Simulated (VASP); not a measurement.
# TlSn (P4/mmm) in VASP: notebook

TlSn is run at these levels: r2SCAN; tasks: single point.

Everything below comes from runs of VASP 6.6.1. Logs are shortened: lines on timing, memory, paths and dates and some standing lists are left out, and cuts for length are marked.

## Step 1: The cell of the first run

It takes space group P4/mmm (No. 123, tetragonal). Conventional cell: a = 3.418 Å, b = 3.418 Å, c = 4.958 Å, α = 90.00°, β = 90.00°, γ = 90.00°. Within 4.5 Å of Tl (site symmetry 4/mmm) lie 4 Tl at 3.42 Å and 8 Sn at 3.46 Å. Within 4.5 Å of Sn (site symmetry 4/mmm) lie 4 Sn at 3.42 Å and 8 Tl at 3.46 Å.

## Step 2: Single point, r2SCAN

Contents of POSCAR:

```
TlSn
1.0
    3.4178969444      0.0000000000      0.0000000000
    0.0000000000      3.4178969444      0.0000000000
    0.0000000000      0.0000000000      4.9584543125
Tl Sn
1 1
Direct
    0.0000000000      0.0000000000      0.0000000000
    0.5000000000      0.5000000000      0.5000000000
```

Contents of INCAR.step1:

```
ALGO = Normal
EDIFF = 1E-4
ENCUT = 520
GGA = PE
ISMEAR = -1
LASPH = T
LCHARG = F
LREAL = F
LWAVE = T
NBANDS = 20
NELM = 80
PREC = Accurate
SIGMA = 0.1
```

Contents of INCAR.step2:

```
ALGO = Normal
EDIFF = 1E-7
ENCUT = 520
ISIF = 2
ISMEAR = -1
ISTART = 1
LASPH = T
LCHARG = F
LMIXTAU = T
LREAL = F
LWAVE = F
METAGGA = R2SCAN
NBANDS = 20
NELM = 80
PREC = Accurate
SIGMA = 0.1
```

Contents of KPOINTS:

```
k-points
0
Gamma
  9 9 7
```

Potentials or basis: VASP PAW PBE potentials, release 64 (Tl_d, Sn_d).

Started as:

```console
$ cat potpaw_PBE.64/Tl_d/POTCAR potpaw_PBE.64/Sn_d/POTCAR > POTCAR
$ cp INCAR.step1 INCAR
$ mpirun -np 1 vasp_std > vasp.out
$ cp INCAR.step2 INCAR
$ mpirun -np 1 vasp_std > vasp.out
```

OUTCAR:

```text
EDIFF = 1E-7
   ENCUT = 520
   ISIF = 2
   ISMEAR = -1
   ISTART = 1
   LASPH = T
   LREAL = F
   METAGGA = R2SCAN
   NELM = 80
   PREC = Accurate

 ion  position               nearest neighbor table
   1  0.000  0.000  0.000-   2 3.46   2 3.46   2 3.46   2 3.46   2 3.46   2 3.46   2 3.46   2 3.46

   2  0.500  0.500  0.500-   1 3.46   1 3.46   1 3.46   1 3.46   1 3.46   1 3.46   1 3.46   1 3.46

  LATTYP: Found a simple tetragonal cell.
 ALAT       =     3.4178969444
 C/A-ratio  =     1.4507325391

  Lattice vectors:

 A1 = (   3.4178969444,   0.0000000000,   0.0000000000)
 A2 = (   0.0000000000,   3.4178969444,   0.0000000000)
 A3 = (   0.0000000000,   0.0000000000,   4.9584543125)

Analysis of symmetry for initial positions (statically):
=====================================================================
 Subroutine PRICEL returns:
 Original cell was already a primitive cell.

 Routine SETGRP: Setting up the symmetry group for a
 simple tetragonal supercell.

 Subroutine GETGRP returns: Found 16 space group operations
 (whereof 16 operations were pure point group operations)
 out of a pool of 16 trial point group operations.

The static configuration has the point symmetry D_4h.

Analysis of symmetry for dynamics (positions and initial velocities):
=====================================================================
 Subroutine PRICEL returns:
 Original cell was already a primitive cell.

 Routine SETGRP: Setting up the symmetry group for a
 simple tetragonal supercell.

 Subroutine GETGRP returns: Found 16 space group operations
 (whereof 16 operations were pure point group operations)
 out of a pool of 16 trial point group operations.

The dynamic configuration has the point symmetry D_4h.

 Subroutine INISYM returns: Found 16 space group operations
 (whereof 16 operations are pure point group operations),
 and found     1 'primitive' translations

----------------------------------------------------------------------------------------

                                     Primitive cell

  volume of cell :      57.9248

  direct lattice vectors                    reciprocal lattice vectors
     3.417896944  0.000000000  0.000000000     0.292577575  0.000000000  0.000000000
     0.000000000  3.417896944  0.000000000     0.000000000  0.292577575  0.000000000
     0.000000000  0.000000000  4.958454312     0.000000000  0.000000000  0.201675752

  length of vectors
     3.417896944  3.417896944  4.958454312     0.292577575  0.292577575  0.201675752

  position of ions in fractional coordinates (direct lattice)
     0.000000000  0.000000000  0.000000000
     0.500000000  0.500000000  0.500000000

  ion indices of the primitive-cell ions
   primitive index   ion index
                 1           1
                 2           2

----------------------------------------------------------------------------------------

 KPOINTS: k-points

Automatic generation of k-mesh.
 Grid dimensions read from file:
 generate k-points for:    9    9    7

 Generating k-lattice:

  Cartesian coordinates                     Fractional coordinates (reciprocal lattice)
     0.032508619  0.000000000  0.000000000     0.111111111  0.000000000  0.000000000
     0.000000000  0.032508619  0.000000000     0.000000000  0.111111111  0.000000000
     0.000000000  0.000000000  0.028810822     0.000000000  0.000000000  0.142857143

  Length of vectors
     0.032508619  0.032508619  0.028810822

  Shift w.r.t. Gamma in fractional coordinates (k-lattice)
     0.000000000  0.000000000  0.000000000

 Subroutine IBZKPT returns following result:
 ===========================================

 Found     60 irreducible k-points:

 Following reciprocal coordinates:
            Coordinates               Weight
  0.000000  0.000000  0.000000      1.000000
  0.111111  0.000000  0.000000      4.000000
  0.222222  0.000000  0.000000      4.000000
  0.333333  0.000000  0.000000      4.000000
  0.444444  0.000000  0.000000      4.000000
  0.111111  0.111111  0.000000      4.000000
[... 16 lines left out ...]
  0.333333  0.111111  0.142857     16.000000
  0.444444  0.111111  0.142857     16.000000
 [... further k-points ...]
   k-points           NKPTS =     60   k-points in BZ     NKDIM =     60   number of bands    NBANDS=     20
   number of dos      NEDOS =    301   number of ions     NIONS =      2
   total plane-waves  NPLWV =  31360
   dimension x,y,z NGX =    28 NGY =   28 NGZ =   40
   dimension x,y,z NGXF=    56 NGYF=   56 NGZF=   80
   ions per type =               1   1
   NGX,Y,Z   is equivalent  to a cutoff of  13.62, 13.62, 13.41 a.u.
   NGXF,Y,Z  is equivalent  to a cutoff of  27.24, 27.24, 26.82 a.u.
 SYSTEM =  unknown system
   PREC   = accura    normal or accurate (medium, high low for compatibility)
   ISTART =      1    job   : 0-new  1-cont  2-samecut
   ICHARG =      0    charge: 1-file 2-atom 10-const
   ISPIN  =      1    spin polarized calculation?
   LNONCOLLINEAR =      F non collinear calculations
   LSORBIT =      F    spin-orbit coupling
   LASPH  =      T    aspherical Exc in radial PAW
   ENCUT  =  520.0 eV  38.22 Ry    6.18 a.u.   6.36  6.36  9.22*2*pi/ulx,y,z
   NELM   =     80;   NELMIN=  2; NELMDL=  0     # of ELM steps
   EDIFF  = 0.1E-06   stopping-criterion for ELM
   LREAL  =      F    real-space projection
   EDIFFG = 0.1E-05   stopping-criterion for IOM
   NSW    =      0    number of steps for IOM
   IBRION =     -1    ionic relax: 0-MD 1-quasi-New 2-CG
   NFREE  =      0    steps in history (QN), initial steepest desc. (CG)
   ISIF   =      2    stress and relaxation
   ISYM   =      2    0-nonsym 1-usesym 2-fastsym
   POTIM  = 0.5000    time-step for ionic-motion
   TEBEG  =    0.0;   TEEND  =   0.0 temperature during run
   PSTRESS=    0.0 pullay stress
   NELECT =      27.0000    total number of electrons
   NUPDOWN=      -1.0000    fix difference up-down
   EMIN   =  10.00;   EMAX   =-10.00  energy-range for DOS
   EFERMI =   0.00;   METHOD = LEGACY
   ISMEAR =    -1;   SIGMA  =   0.10  broadening in eV -4-tet -1-fermi 0-gaus
   EFERMI_NEDOS =   21; number of points for ismear=-14 and -15
   IALGO  =     38    algorithm
   IMIX   =      4    mixing-type and parameters
     AMIX     =   0.40;   BMIX     =  1.00
     AMIX_MAG =   1.60;   BMIX_MAG =  1.00
  volume/ion in A,a.u.               =      28.96       195.45
  Fermi-wavevector in a.u.,A,eV,Ry     =   1.269330  2.398687 21.921701  1.611200
  Thomas-Fermi vector in A             =   2.402377
   LORBIT       =      0    0 simple, 1 ext, 2 COOP (PROOUT), +10 PAW based schemes
   METAGGA = R2SCAN    functional components
   LHFCALC =     F    Hartree Fock is set to
   AEXX    =    0.0000 exact exchange contribution
   IVDW    =     0    specifies the selected vdW correction
   LEPSILON=     F    determine dielectric tensor
   LRPA    =     F    only Hartree local field effects (RPA)
 non-spin polarized calculation
  energy-cutoff  :      520.00
  volume of cell :       57.92
 maximum number of plane-waves:      1586
 NGX is ok and might be reduce to    28
   NGX = 13   NGY = 13   NGZ = 19

 number of electron      26.9999991 magnetization

 Free energy of the ion-electron system (eV)
  ---------------------------------------------------
  ext. energy  EPLUGINS =         0.00000000
  ---------------------------------------------------
  free energy    TOTEN  =       -77.64547574 eV

  energy without entropy =      -77.60793977  energy(sigma->0) =      -77.62670775

 E-fermi :   6.8227     XC(G=0): -10.8325

 val. band max:        6.8005962493   @ k =   0.3333   0.0000   0.2857
 cond. band min:       6.9094404961   @ k =   0.4444   0.3333   0.2857
 fundamental gap:      0.1088442468
 Fermi energy:         6.8227292921

 k-point     1 :       0.0000    0.0000    0.0000
  band No.  band energies     occupation
      1     -15.4024      2.00000
      2     -15.3611      2.00000
      3     -15.2963      2.00000
      4     -15.2963      2.00000
      5     -15.2522      2.00000
      6      -5.4649      2.00000
[... 12 lines left out ...]
     19      16.1466      0.00000
     20      16.1466      0.00000

 k-point     2 :       0.1111    0.0000    0.0000
  band No.  band energies     occupation
      1     -15.3919      2.00000
      2     -15.3551      2.00000
      3     -15.3019      2.00000
      4     -15.2957      2.00000
      5     -15.2569      2.00000
      6      -5.4286      2.00000
[... 12 lines left out ...]
     19      15.8477      0.00000
     20      16.2604      0.00000

 k-point     3 :       0.2222    0.0000    0.0000
  band No.  band energies     occupation
      1     -15.3775      2.00000
      2     -15.3274      2.00000
      3     -15.3160      2.00000
      4     -15.2943      2.00000
      5     -15.2687      2.00000
      6      -5.3657      2.00000
[... 12 lines left out ...]
     19      16.4123      0.00000
     20      18.4627      0.00000

 k-point     4 :       0.3333    0.0000    0.0000
  band No.  band energies     occupation
      1     -15.3714      2.00000
      2     -15.3321      2.00000
      3     -15.2927      2.00000
      4     -15.2854      2.00000
      5     -15.2821      2.00000
      6      -5.3268      2.00000
[... 12 lines left out ...]
     19      15.9978      0.00000
     20      18.9245      0.00000

 k-point     5 :       0.4444    0.0000    0.0000
  band No.  band energies     occupation
      1     -15.3690      2.00000
      2     -15.3425      2.00000
      3     -15.2916      2.00000
      4     -15.2908      2.00000
      5     -15.2564      2.00000
      6      -5.3094      2.00000
[... 12 lines left out ...]
     19      15.8391      0.00000
     20      17.6414      0.00000
[... 353 lines left out ...]
      6      -5.3838      2.00000
[... 12 lines left out ...]
     19      16.2013      0.00000
     20      16.3132      0.00000

 k-point    22 :       0.2222    0.1111    0.1429
  band No.  band energies     occupation
      1     -15.3613      2.00000
      2     -15.3262      2.00000
      3     -15.3157      2.00000
      4     -15.3000      2.00000
      5     -15.2740      2.00000
      6      -5.3047      2.00000
[... 12 lines left out ...]
     19      16.4982      0.00000
     20      17.5247      0.00000

 k-point    23 :       0.3333    0.1111    0.1429
  band No.  band energies     occupation
      1     -15.3566      2.00000
      2     -15.3319      2.00000
      3     -15.2984      2.00000
      4     -15.2880      2.00000
      5     -15.2828      2.00000
      6      -5.2617      2.00000
[... 12 lines left out ...]
     19      16.7560      0.00000
     20      17.0554      0.00000

 k-point    24 :       0.4444    0.1111    0.1429
  band No.  band energies     occupation
      1     -15.3547      2.00000
      2     -15.3425      2.00000
      3     -15.2974      2.00000
      4     -15.2969      2.00000
      5     -15.2534      2.00000
      6      -5.2441      2.00000
[... 12 lines left out ...]
     19      16.8911      0.00000
     20      17.5307      0.00000

 [... further k-points ...]

------------------------ aborting loop because EDIFF is reached ----------------------------------------

  FORCE on cell =-STRESS in cart. coord.  units (eV):
  Direction    XX          YY          ZZ          XY          YZ          ZX
  --------------------------------------------------------------------------------------
  -------------------------------------------------------------------------------------
  Total       -0.0189378     -0.0189378     -0.0179749      0.0000000      0.0000000     -0.0000000
  in kB       -0.5238113     -0.5238113     -0.4971794      0.0000000      0.0000000     -0.0000000
  external PRESSURE =      -0.5149340 kB  Pullay stress =       0.0000000 kB

 VOLUME and BASIS-vectors are now :
 -----------------------------------------------------------------------------
  energy-cutoff  :      520.00
  volume of cell :       57.92
      direct lattice vectors                 reciprocal lattice vectors
     3.417896944  0.000000000  0.000000000     0.292577575  0.000000000  0.000000000
     0.000000000  3.417896944  0.000000000     0.000000000  0.292577575  0.000000000
     0.000000000  0.000000000  4.958454312     0.000000000  0.000000000  0.201675752

 POSITION                                       TOTAL-FORCE (eV/Angst)
 -----------------------------------------------------------------------------------
      0.00000      0.00000      0.00000         0.000000      0.000000      0.000000
      1.70895      1.70895      2.47923         0.000000      0.000000      0.000000
 -----------------------------------------------------------------------------------
    total drift:                                0.000000      0.000000      0.000000

  FREE ENERGIE OF THE ION-ELECTRON SYSTEM (eV)
  ---------------------------------------------------
  free  energy   TOTEN  =       -77.6454757352 eV

  energy  without entropy=      -77.6079397671  energy(sigma->0) =      -77.62670775
```

Wall time 3.9 min (1 thread of Oxide Virtual Turin-like, shared host); peak memory 0.19 GiB.

What came out:

```yaml
Free_energy: -77.6455 eV
Pressure: -0.1 GPa
Band_gap_on_the_k_mesh: zero (an odd number of electrons rules out a gap without spin polarisation)
```

Caveat: the PAW data sets were made with another functional, which shifts forces and pressure a little; spin-orbit coupling is left out, which moves the levels of the heavy elements.

## Step 3: Single point, r2SCAN

This run uses another cell than the first one, of 27.22 Å³/atom.

Contents of POSCAR:

```
TlSn
1.0
    3.3481243700      0.0000000000      0.0000000000
    0.0000000000      3.3481243700      0.0000000000
    0.0000000000      0.0000000000      4.8572329700
Tl Sn
1 1
Direct
    0.0000000000      0.0000000000      0.0000000000
    0.5000000000      0.5000000000      0.5000000000
```

Contents of INCAR.step1:

```
PREC = Accurate
ENCUT = 520
ISMEAR = -1
SIGMA = 0.1
LREAL = False
LASPH = True
NELM = 100
NBANDS = 20
GGA = PE
ALGO = Normal
EDIFF = 1E-4
LWAVE = True
LCHARG = False
```

Contents of INCAR.step2:

```
PREC = Accurate
ENCUT = 520
EDIFF = 1E-7
ISMEAR = -1
SIGMA = 0.1
LREAL = False
LASPH = True
NELM = 100
ALGO = Normal
ISIF = 2
LWAVE = False
LCHARG = False
METAGGA = R2SCAN
LMIXTAU = True
NBANDS = 20
ISTART = 1
```

Contents of KPOINTS:

```
regular mesh
0
Gamma
  10 10 7
```

Potentials or basis: VASP PAW PBE potentials, release 64 (Tl_d, Sn_d).

Started as:

```console
$ cat potpaw_PBE.64/Tl_d/POTCAR potpaw_PBE.64/Sn_d/POTCAR > POTCAR
$ cp INCAR.step1 INCAR
$ mpirun -np 1 vasp_std > vasp.out
$ cp INCAR.step2 INCAR
$ mpirun -np 1 vasp_std > vasp.out
```

Wall time 6.7 min (1 thread of Oxide Virtual Turin-like, shared host); peak memory 0.2 GiB.

The run converged. Its results:

| Item | Value |
| --- | --- |
| Free energy | -77.6303 eV |
| Pressure | 2.8 GPa |
| Band gap on the k mesh | zero (an odd number of electrons rules out a gap without spin polarisation) |

Levels at points of the mesh, in eV from the Fermi level:
```tsv
k point	band 10	band 11	band 12	band 13	band 14	band 15	band 16	band 17	band 18	band 19
(0.00, 0.00, 0.00)	-11.79	-11.33	-4.58	-3.27	3.20	3.20	7.21	7.47	9.69	9.78
(0.50, 0.00, 0.00)	-11.87	-7.81	-7.14	-0.37	0.51	0.71	1.48	6.30	8.26	9.36
(0.50, 0.50, 0.00)	-11.55	-4.58	-3.87	-3.10	-3.10	2.08	3.15	3.15	4.22	6.48
```

Caveat: the PAW data sets were made with another functional, which shifts forces and pressure a little; spin-orbit coupling is left out, which moves the levels of the heavy elements.

## Step 4: Single point, r2SCAN

This run uses another cell than the first one, of 27.80 Å³/atom.

Contents of POSCAR:

```
TlSn
1.0
    3.3717034900      0.0000000000      0.0000000000
    0.0000000000      3.3717034900      0.0000000000
    0.0000000000      0.0000000000      4.8914399600
Tl Sn
1 1
Direct
    0.0000000000      0.0000000000      0.0000000000
    0.5000000000      0.5000000000      0.5000000000
```

Contents of INCAR.step1:

```
  PREC = Accurate
  ENCUT = 520
  ISMEAR = -1
  SIGMA = 0.1
  LREAL = F
  LASPH = T
  NELM = 60
  NBANDS = 20
  GGA = PE
  ALGO = Normal
  EDIFF = 1E-4
  LWAVE = T
  LCHARG = F
```

Contents of INCAR.step2:

```
  PREC = Accurate
  ENCUT = 520
  EDIFF = 1E-6
  ISMEAR = -1
  SIGMA = 0.1
  LREAL = F
  LASPH = T
  NELM = 60
  ALGO = Normal
  ISIF = 2
  LWAVE = F
  LCHARG = F
  METAGGA = R2SCAN
  LMIXTAU = T
  NBANDS = 20
  ISTART = 1
```

Contents of KPOINTS:

```
Automatic mesh
0
Gamma
  10 10 7
```

Started as:

```console
$ cat potpaw_PBE.64/Tl_d/POTCAR potpaw_PBE.64/Sn_d/POTCAR > POTCAR
$ cp INCAR.step1 INCAR
$ mpirun -np 1 vasp_std > vasp.out
$ cp INCAR.step2 INCAR
$ mpirun -np 1 vasp_std > vasp.out
```

Run time: 5.9 min. Hardware: 1 thread of Oxide Virtual Turin-like, shared host; peak memory 0.2 GiB.

It converged, with:

```
Free energy            : -77.6469 eV
Pressure               : 1.7 GPa
Band gap on the k mesh : zero (an odd number of electrons rules out a gap without spin polarisation)
```

Stress tensor (GPa, compression positive):
```
1.65 0.00 0.00
0.00 1.65 0.00
0.00 0.00 1.78
```

Levels at points of the mesh, in eV from the Fermi level:
```tsv
k point	band 10	band 11	band 12	band 13	band 14	band 15	band 16	band 17	band 18	band 19
(0.00, 0.00, 0.00)	-11.78	-11.17	-4.62	-3.18	3.16	3.16	7.12	7.41	9.50	9.60
(0.50, 0.00, 0.00)	-11.85	-7.73	-7.07	-0.41	0.50	0.70	1.50	6.16	8.14	9.27
(0.50, 0.50, 0.00)	-11.55	-4.63	-3.91	-3.01	-3.01	2.06	3.12	3.12	4.19	6.40
```

Caveat: the PAW data sets were made with another functional, which shifts forces and pressure a little; spin-orbit coupling is left out, which moves the levels of the heavy elements.

## Step 5: The runs side by side

| cell | k mesh | gap on the mesh (eV) | pressure (GPa) |
| --- | --- | --- | --- |
| a = 3.418, b = 3.418, c = 4.958 Å, 2 atoms | 9 × 9 × 7 | none | -0.1 |
| a = 3.348, b = 3.348, c = 4.857 Å, 2 atoms | 10 × 10 × 7 | none | 2.8 |
| a = 3.372, b = 3.372, c = 4.891 Å, 2 atoms | 10 × 10 × 7 | none | 1.7 |

Alike in all rows: task single point; level r2SCAN; potentials or basis VASP PAW PBE potentials, release 64 (Tl_d, Sn_d); no spin polarisation; cutoff (eV) 520; smearing fermi-dirac 0.1 eV.

Caveats: the PAW data sets were made with another functional, which shifts forces and pressure a little; spin-orbit coupling is left out, which moves the levels of the heavy elements.

Total energies depend on the potentials used, so only differences within one code and one set of settings carry meaning.

The gap in the log of VASP goes by the Fermi energy; the results here count the filled bands.